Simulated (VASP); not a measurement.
Input of a VASP 6.6.1 run:

Contents of INCAR:

```
SYSTEM = WSeS
PREC = Accurate
ENCUT = 600
EDIFF = 1E-6
ISMEAR = 0
SIGMA = 0.02
LREAL = .False.
LASPH = .True.
NELM = 80
ALGO = Fast
ISIF = 3
LWAVE = .False.
LCHARG = .False.
GGA = PS
IBRION = 2
NSW = 60
EDIFFG = -0.02
KPAR = 2
```

KPOINTS

```
Automatic mesh
0
Gamma
  8 8 2
  0 0 0
```

The input POSCAR:

```
WSeS
1.0
    3.2478306547      0.0000000000      0.0000000000
   -1.6239153274      2.8127038542      0.0000000000
    0.0000000000      0.0000000000     22.7733826700
W Se S
2 2 2
Direct
    0.3333333333      0.6666666667      0.4513228000
    0.0000000000      0.0000000000      0.1505471500
    0.0000000000      0.0000000000      0.3772039400
    0.0000000000      0.0000000000      0.5253813700
    0.3333333333      0.6666666667      0.2181024600
    0.3333333333      0.6666666667      0.0830462700
```

Potentials or basis: VASP PAW PBE potentials, release 64 (W_sv, Se, S).

Run with:

```console
$ cat potpaw_PBE.64/W_sv/POTCAR potpaw_PBE.64/Se/POTCAR potpaw_PBE.64/S/POTCAR > POTCAR
$ mpirun -np 2 vasp_std > vasp.out
```

**Question.** Predict the space group after relaxing (to 0.05 Å).

**Answer.** P3m1 (No. 156).

**Question.** Estimate the relaxed volume.

**Answer.** 32.37 Å³/atom.

**Question.** What does it give for the relaxed cell?

**Answer.** a = 3.208 Å, b = 3.208 Å, c = 21.796 Å, α = 90.00°, β = 90.00°, γ = 120.00°.

Forces on the atoms (eV/Å):
```
W    0.000  0.000 -0.011
W    0.000  0.000  0.001
Se   0.000  0.000  0.018
Se   0.000  0.000 -0.008
S    0.000  0.000 -0.004
S    0.000  0.000  0.004
```

Caveat: the PAW data sets were made with another functional, which shifts forces and pressure a little; volumes and pressures include the vacuum.

The PBEsol cell relaxation behind this (6 atoms in its input) took 20 min of wall time on 2 MPI ranks of Intel Xeon 6975P-C (Granite Rapids). The host was shared with other jobs.
